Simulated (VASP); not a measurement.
# Al15N16 (a cell with a defect) in VASP: relaxation of the atoms with PBE

Aim: the relaxation of the atoms of Al15N16 (a cell with a defect) with PBE.

Everything below comes from runs of VASP 6.6.1. Logs are shortened: lines on timing, memory, paths and dates and some standing lists are left out, and cuts for length are marked.

### Step 1. The cell of the first run

The cell holds a defect, 31 atoms: a = 6.260 Å, b = 6.260 Å, c = 10.036 Å, α = 90.00°, β = 90.00°, γ = 120.00°.

### Step 2. Relaxation of the atoms, PBE, collinear spin

The input, INCAR:

```
  PREC = Accurate
  ENCUT = 520
  EDIFF = 1E-7
  ISMEAR = -1
  SIGMA = 0.01
  LREAL = Auto
  LASPH = True
  NELM = 200
  ALGO = Normal
  ISIF = 2
  LWAVE = False
  LCHARG = False
  ISPIN = 2
  MAGMOM = 0 0 0 0 0 0 0 0 0 0 0 0 0 0 0 0.48 0.04 -0.04 -0.5 0.43 -0.01 -0.05 0 0.43 -0.01 -0.05 0 0.02 0 0 0
  LORBIT = 11
  NUPDOWN = 1.0
  GGA = PE
  IBRION = 2
  NSW = 90
  EDIFFG = -0.02
  GGA_COMPAT = False
  NELMIN = 4
```

The input, KPOINTS:

```
Automatic mesh
0
Gamma
  1 1 1
  0.25 0.25 0.25
```

The input, POSCAR:

```
Al15N16
1.0
    6.2604124000      0.0000000600      0.0000000000
   -3.1302062500      5.4216761500      0.0000000000
    0.0000000000      0.0000000000     10.0361163400
Al N
15 16
Direct
    0.3333333300      0.1666666700      0.2496174300
    0.3333333300      0.1666666700      0.7496174300
    0.1666666700      0.3333333300      0.9996174300
    0.3333333300      0.6666666700      0.2496174300
    0.1666666700      0.8333333300      0.4996174300
    0.3333333300      0.6666666700      0.7496174300
    0.1666666700      0.8333333300      0.9996174300
    0.8333333300      0.1666666700      0.2496174300
    0.6666666700      0.3333333300      0.4996174300
    0.8333333300      0.1666666700      0.7496174300
    0.6666666700      0.3333333300      0.9996174300
    0.8333333300      0.6666666700      0.2496174300
    0.6666666700      0.8333333300      0.4996174300
    0.8333333300      0.6666666700      0.7496174300
    0.6666666700      0.8333333300      0.9996174300
    0.3333333300      0.1666666700      0.4403825700
    0.1666666700      0.3333333300      0.1903825700
    0.3333333300      0.1666666700      0.9403825700
    0.1666666700      0.3333333300      0.6903825700
    0.3333333300      0.6666666700      0.4403825700
    0.1666666700      0.8333333300      0.1903825700
    0.3333333300      0.6666666700      0.9403825700
    0.1666666700      0.8333333300      0.6903825700
    0.8333333300      0.1666666700      0.4403825700
    0.6666666700      0.3333333300      0.1903825700
    0.8333333300      0.1666666700      0.9403825700
    0.6666666700      0.3333333300      0.6903825700
    0.8333333300      0.6666666700      0.4403825700
    0.6666666700      0.8333333300      0.1903825700
    0.8333333300      0.6666666700      0.9403825700
    0.6666666700      0.8333333300      0.6903825700
```

Potentials or basis: VASP PAW PBE potentials, release 64 (Al, N).

Started as:

```sh
$ cat potpaw_PBE.64/Al/POTCAR potpaw_PBE.64/N/POTCAR > POTCAR
$ mpirun -np 1 vasp_std > vasp.out
```

OUTCAR:

```text
PREC = Accurate
   ENCUT = 520
   EDIFF = 1E-7
   ISMEAR = -1
   LREAL = Auto
   LASPH = True
   NELM = 200
   ISIF = 2
   ISPIN = 2
   LORBIT = 11
   NUPDOWN = 1.0
   GGA = PE
   IBRION = 2
   NSW = 90
   EDIFFG = -0.02
   NELMIN = 4

 ion  position               nearest neighbor table
   1  0.333  0.167  0.250-  17 1.90  25 1.90  21 1.90  16 1.91   3 3.09   9 3.09  11 3.09   5 3.09
                             7 3.09   8 3.13   8 3.13   4 3.13   4 3.13  12 3.13  12 3.13
   2  0.333  0.167  0.750-  19 1.90  27 1.90  23 1.90  18 1.91   3 3.09   9 3.09  11 3.09   5 3.09
                             7 3.09  10 3.13  10 3.13   6 3.13   6 3.13  14 3.13  14 3.13
   3  0.167  0.333  1.000-  18 1.90  26 1.90  22 1.90  17 1.91   1 3.09   2 3.09   8 3.09  10 3.09
                             4 3.09   6 3.09  11 3.13  11 3.13   7 3.13   7 3.13  15 3.13  15 3.13
   4  0.333  0.667  0.250-  21 1.90  29 1.90  17 1.90  20 1.91   5 3.09   7 3.09  13 3.09  15 3.09
                             3 3.09  12 3.13  12 3.13   1 3.13   1 3.13   8 3.13   8 3.13
   5  0.167  0.833  0.500-  20 1.90  28 1.90  16 1.90  23 1.91   4 3.09   6 3.09  12 3.09  14 3.09
                             1 3.09   2 3.09  13 3.13  13 3.13   9 3.13   9 3.13
   6  0.333  0.667  0.750-  23 1.90  31 1.90  19 1.90  22 1.91   5 3.09   7 3.09  13 3.09  15 3.09
                             3 3.09  14 3.13  14 3.13   2 3.13   2 3.13  10 3.13  10 3.13
   7  0.167  0.833  1.000-  22 1.90  30 1.90  18 1.90  21 1.91   4 3.09   6 3.09  12 3.09  14 3.09
                             1 3.09   2 3.09  15 3.13  15 3.13   3 3.13   3 3.13  11 3.13  11 3.13
   8  0.833  0.167  0.250-  25 1.90  17 1.90  29 1.90  24 1.91   9 3.09  11 3.09   3 3.09  13 3.09
                            15 3.09   1 3.13   1 3.13  12 3.13  12 3.13   4 3.13   4 3.13
   9  0.667  0.333  0.500-  24 1.90  16 1.90  28 1.90  27 1.91   8 3.09  10 3.09   1 3.09   2 3.09
[... 15 lines left out ...]
  18  0.333  0.167  0.940-   3 1.90  11 1.90   7 1.90   2 1.91
  19  0.167  0.333  0.690-   2 1.90  10 1.90   6 1.90
  20  0.333  0.667  0.440-   5 1.90  13 1.90   4 1.91
  21  0.167  0.833  0.190-   4 1.90  12 1.90   1 1.90   7 1.91
  22  0.333  0.667  0.940-   7 1.90  15 1.90   3 1.90   6 1.91
  23  0.167  0.833  0.690-   6 1.90  14 1.90   2 1.90   5 1.91
  24  0.833  0.167  0.440-   9 1.90  13 1.90   8 1.91
  25  0.667  0.333  0.190-   8 1.90   1 1.90  12 1.90  11 1.91
  26  0.833  0.167  0.940-  11 1.90   3 1.90  15 1.90  10 1.91
  27  0.667  0.333  0.690-  10 1.90   2 1.90  14 1.90   9 1.91
  28  0.833  0.667  0.440-  13 1.90   5 1.90   9 1.90  12 1.91
  29  0.667  0.833  0.190-  12 1.90   4 1.90   8 1.90  15 1.91
  30  0.833  0.667  0.940-  15 1.90   7 1.90  11 1.90  14 1.91
  31  0.667  0.833  0.690-  14 1.90   6 1.90  10 1.90  13 1.91

  LATTYP: Found a hexagonal cell.
 ALAT       =     6.2604124000
 C/A-ratio  =     1.6031078624

  Lattice vectors:

 A1 = (   6.2604124000,   0.0000000600,   0.0000000000)
 A2 = (  -3.1302062500,   5.4216761500,   0.0000000000)
 A3 = (   0.0000000000,   0.0000000000,  10.0361163400)

Analysis of symmetry for initial positions (statically):
=====================================================================
 Subroutine PRICEL returns:
 Original cell was already a primitive cell.

 Routine SETGRP: Setting up the symmetry group for a
 hexagonal supercell.

 Subroutine GETGRP returns: Found  6 space group operations
 (whereof  2 operations were pure point group operations)
 out of a pool of 24 trial point group operations.

The static configuration has the point symmetry C_1h.
 The point group associated with its full space group is C_3v.

Analysis of symmetry for dynamics (positions and initial velocities):
=====================================================================
 Subroutine PRICEL returns:
 Original cell was already a primitive cell.

 Routine SETGRP: Setting up the symmetry group for a
 hexagonal supercell.

 Subroutine GETGRP returns: Found  6 space group operations
 (whereof  2 operations were pure point group operations)
 out of a pool of 24 trial point group operations.

The dynamic configuration has the point symmetry C_1h.
 The point group associated with its full space group is C_3v.

Analysis of structural, dynamic, and magnetic symmetry:
=====================================================================
 Subroutine PRICEL returns:
 Original cell was already a primitive cell.

 Routine SETGRP: Setting up the symmetry group for a
 hexagonal supercell.

 Subroutine GETGRP returns: Found  2 space group operations
 (whereof  1 operations were pure point group operations)
 out of a pool of 24 trial point group operations.

The overall configuration has the point symmetry C_1 .
[... 145 lines left out ...]
   TEBEG  =    0.0;   TEEND  =   0.0 temperature during run
   PSTRESS=    0.0 pullay stress
   NELECT =     125.0000    total number of electrons
   NUPDOWN=       1.0000    fix difference up-down
   EMIN   =  10.00;   EMAX   =-10.00  energy-range for DOS
   EFERMI =   0.00;   METHOD = LEGACY
   ISMEAR =    -1;   SIGMA  =   0.01  broadening in eV -4-tet -1-fermi 0-gaus
   EFERMI_NEDOS =   21; number of points for ismear=-14 and -15
   IALGO  =     38    algorithm
   IMIX   =      4    mixing-type and parameters
     AMIX     =   0.40;   BMIX     =  1.00
     AMIX_MAG =   1.60;   BMIX_MAG =  1.00
  volume/ion in A,a.u.               =      10.99        74.15
  Fermi-wavevector in a.u.,A,eV,Ry     =   1.172044  2.214843 18.690164  1.373688
  Thomas-Fermi vector in A             =   2.308479
   LORBIT       =     11    0 simple, 1 ext, 2 COOP (PROOUT), +10 PAW based schemes
   GGA     = PE    functional components
   LHFCALC =     F    Hartree Fock is set to
   AEXX    =    0.0000 exact exchange contribution
   IVDW    =     0    specifies the selected vdW correction
   LEPSILON=     F    determine dielectric tensor
   LRPA    =     F    only Hartree local field effects (RPA)
 conjugate gradient relaxation of ions
 spin polarized calculation
  energy-cutoff  :      520.00
  volume of cell :      340.65
 maximum number of plane-waves:      9150
 NGX is ok and might be reduce to    48
   NGX = 23   NGY = 23   NGZ = 37

--------------------------------------- Ionic step        1  -------------------------------------------

 number of electron     124.9999983 magnetization       0.9999985

 Free energy of the ion-electron system (eV)
  ---------------------------------------------------
  ext. energy  EPLUGINS =         0.00000000
  ---------------------------------------------------
  free energy    TOTEN  =      -227.53629195 eV

  energy without entropy =     -227.53629195  energy(sigma->0) =     -227.53629195

------------------------ aborting loop because EDIFF is reached ----------------------------------------

  FORCE on cell =-STRESS in cart. coord.  units (eV):
  Direction    XX          YY          ZZ          XY          YZ          ZX
  --------------------------------------------------------------------------------------
  -------------------------------------------------------------------------------------
  Total       -3.8061813     -3.8062037      0.9923271     -0.0000194     -0.0000023      0.0000040
  in kB      -17.9018475    -17.9019529      4.6672731     -0.0000913     -0.0000110      0.0000190
  external PRESSURE =     -10.3788424 kB  Pullay stress =       0.0000000 kB
[... 176 lines left out ...]
  FREE ENERGIE OF THE ION-ELECTRON SYSTEM (eV)
  ---------------------------------------------------
  free  energy   TOTEN  =      -228.0559598722 eV

  energy  without entropy=     -228.0559598722  energy(sigma->0) =     -228.05595987

[... ionic steps 4 to 11 ...]

--------------------------------------- Ionic step       12  -------------------------------------------

 number of electron     124.9999993 magnetization       1.0000000

------------------------ aborting loop because EDIFF is reached ----------------------------------------
[... 125 lines left out ...]
--------------------------------------- Ionic step       14  -------------------------------------------

 number of electron     124.9999992 magnetization       1.0000000

 Free energy of the ion-electron system (eV)
  ---------------------------------------------------
  ext. energy  EPLUGINS =         0.00000000
  ---------------------------------------------------
  free energy    TOTEN  =      -228.33636652 eV

  energy without entropy =     -228.33636652  energy(sigma->0) =     -228.33636652

 E-fermi :   5.4088     XC(G=0): -10.6097

 val. band max:        5.3586218244   @ k =   0.2500   0.5000   0.2500
 cond. band min:       5.9986517908   @ k =  -0.2500   0.5000   0.2500
 fundamental gap:      0.6400299665
 Fermi energy:         5.6527786210

 spin component 1

 k-point     1 :       0.2500    0.2500    0.2500
  band No.  band energies     occupation
      1      -9.1631      1.00000
      2      -8.7743      1.00000
      3      -8.5985      1.00000
      4      -8.4461      1.00000
      5      -8.2557      1.00000
      6      -8.1070      1.00000
[... 220 lines left out ...]
     73      12.2067      0.00000
     74      12.4745      0.00000
 Fermi energy:         5.4087679230

 spin component 2

 k-point     1 :       0.2500    0.2500    0.2500
  band No.  band energies     occupation
      1      -9.1852      1.00000
      2      -8.7077      1.00000
      3      -8.5702      1.00000
      4      -8.5539      1.00000
      5      -8.1797      1.00000
      6      -8.1036      1.00000
[... 220 lines left out ...]
     73      12.2364      0.00000
     74      12.4980      0.00000
 [bands above 74 left out]

------------------------ aborting loop because EDIFF is reached ----------------------------------------

  FORCE on cell =-STRESS in cart. coord.  units (eV):
  Direction    XX          YY          ZZ          XY          YZ          ZX
  --------------------------------------------------------------------------------------
  -------------------------------------------------------------------------------------
  Total        0.1910427      0.1910538      8.4325000      0.0000096     -0.0000006      0.0000010
  in kB        0.8985431      0.8985953     39.6610976      0.0000452     -0.0000028      0.0000048
  external PRESSURE =      13.8194120 kB  Pullay stress =       0.0000000 kB
[... 46 lines left out ...]
  FREE ENERGIE OF THE ION-ELECTRON SYSTEM (eV)
  ---------------------------------------------------
  free  energy   TOTEN  =      -228.3363665198 eV

  energy  without entropy=     -228.3363665198  energy(sigma->0) =     -228.33636652

 reached required accuracy - stopping structural energy minimisation

 total charge

# of ion       s       p       d       tot
------------------------------------------
    1        0.373   0.430   0.000   0.803
    2        0.376   0.438   0.000   0.814
    3        0.371   0.423   0.000   0.794
    4        0.373   0.430   0.000   0.803
    5        0.379   0.451   0.000   0.829
    6        0.376   0.438   0.000   0.814
[... 23 lines left out ...]
   30        1.230   2.625   0.000   3.855
   31        1.230   2.626   0.000   3.856
--------------------------------------------------
tot         25.446  47.787   0.000  73.233

 magnetization (x)

# of ion       s       p       d       tot
------------------------------------------
    1       -0.002  -0.002   0.000  -0.004
    2        0.002   0.003   0.000   0.005
    3       -0.001   0.003   0.000   0.002
    4       -0.002  -0.002   0.000  -0.004
    5       -0.004  -0.004   0.000  -0.007
    6        0.002   0.003   0.000   0.005
[... 23 lines left out ...]
   30        0.000   0.000   0.000   0.001
   31        0.000  -0.000   0.000  -0.000
--------------------------------------------------
tot          0.008   0.623   0.000   0.631
```

It took 1.6 h on 1 thread of Intel Xeon 8259CL, shared host; peak memory 0.64 GiB.

What came out:

```yaml
Free_energy: -228.3364 eV
Energy_gained_by_relaxing: 25.8 meV/atom
Ionic_steps: 14
Pressure_after_relaxing: 1.4 GPa
Largest_force_after_relaxing: 0.018 eV/Å
Net_moment: 1.00 μB per cell
Site_moments: Al -0.00, +0.01, +0.00, -0.01 (each value once); N +0.39, +0.03, -0.04, -0.44, -0.01, -0.00, +0.02, +0.00 (each value once) μB
Valence_electrons_inside_the_program's_atomic_spheres: Al 0.80, 0.81, 0.79, 0.83 (each value once); N 3.74, 3.82, 3.83, 3.72, 3.84, 3.86, 3.85 (each value once)
```

Forces in eV/Å, atoms in the order of the input:
```
Al  -0.003  0.001  0.002
Al   0.007 -0.004  0.001
Al   0.000  0.000 -0.001
Al   0.000 -0.003  0.002
Al   0.004  0.003  0.003
Al   0.000  0.008  0.001
Al  -0.007 -0.004  0.004
Al   0.003  0.001  0.002
Al   0.000 -0.005  0.003
Al  -0.007 -0.004  0.001
Al   0.000  0.008  0.004
Al   0.000  0.000  0.010
Al  -0.004  0.003  0.003
Al   0.000  0.000 -0.012
Al   0.007 -0.004  0.004
N   -0.005  0.003 -0.005
N    0.000  0.000  0.007
N    0.012 -0.007  0.002
N    0.000  0.000  0.018
N    0.000 -0.006 -0.005
N   -0.006 -0.003 -0.001
N    0.000  0.014  0.002
N    0.002  0.001 -0.009
N    0.005  0.003 -0.005
N    0.000  0.006 -0.001
N   -0.012 -0.007  0.002
N    0.000 -0.003 -0.009
N    0.000  0.000  0.006
N    0.006 -0.003 -0.001
N    0.000  0.000 -0.018
N   -0.002  0.001 -0.009
```

The path:
```csv
step,energy change (eV),largest force (eV/Å),pressure (GPa)
1,0.0000,1.8679,-1.04
2,-0.5159,0.9734,0.02
3,-0.5197,0.9094,0.12
4,-0.7504,0.4114,1.02
5,-0.7504,0.4114,1.02
6,-0.7847,0.2294,1.26
7,-0.7851,0.1934,1.23
8,-0.7950,0.0900,1.28
9,-0.7961,0.1201,1.31
10,-0.7993,0.0527,1.35
11,-0.7993,0.0543,1.35
12,-0.7997,0.0508,1.38
13,-0.7998,0.0468,1.37
14,-0.8001,0.0178,1.38
```

Final structure:
```
Al N
1.0
     6.26041    0.00000    0.00000
    -3.13021    5.42168    0.00000
     0.00000    0.00000   10.03612
Al N
15 16
Direct
  0.33434 0.16566 0.24949
  0.33580 0.16420 0.74850
  0.16667 0.33333 0.00029
  0.33434 0.66868 0.24949
  0.16087 0.83044 0.50303
  0.33580 0.67160 0.74850
  0.16564 0.83282 0.99931
  0.83132 0.16566 0.24949
  0.66956 0.33913 0.50303
  0.82840 0.16420 0.74850
  0.66718 0.33436 0.99931
  0.83333 0.66667 0.24828
  0.66956 0.83044 0.50303
  0.83333 0.66667 0.75240
  0.66718 0.83282 0.99931
  0.35181 0.14819 0.43575
  0.16667 0.33333 0.19163
  0.33324 0.16676 0.93919
  0.16667 0.33333 0.70744
  0.35181 0.70363 0.43575
  0.16547 0.83273 0.18706
  0.33324 0.66647 0.93919
  0.16456 0.83228 0.69150
  0.79637 0.14819 0.43575
  0.66727 0.33453 0.18706
  0.83353 0.16676 0.93919
  0.66772 0.33544 0.69150
  0.83333 0.66667 0.43911
  0.66727 0.83273 0.18706
  0.83333 0.66667 0.93978
  0.66772 0.83228 0.69150
```

Caveat: the k points lie up to 1.16 Å⁻¹ apart; the total moment is fixed, so each spin has its own Fermi level.
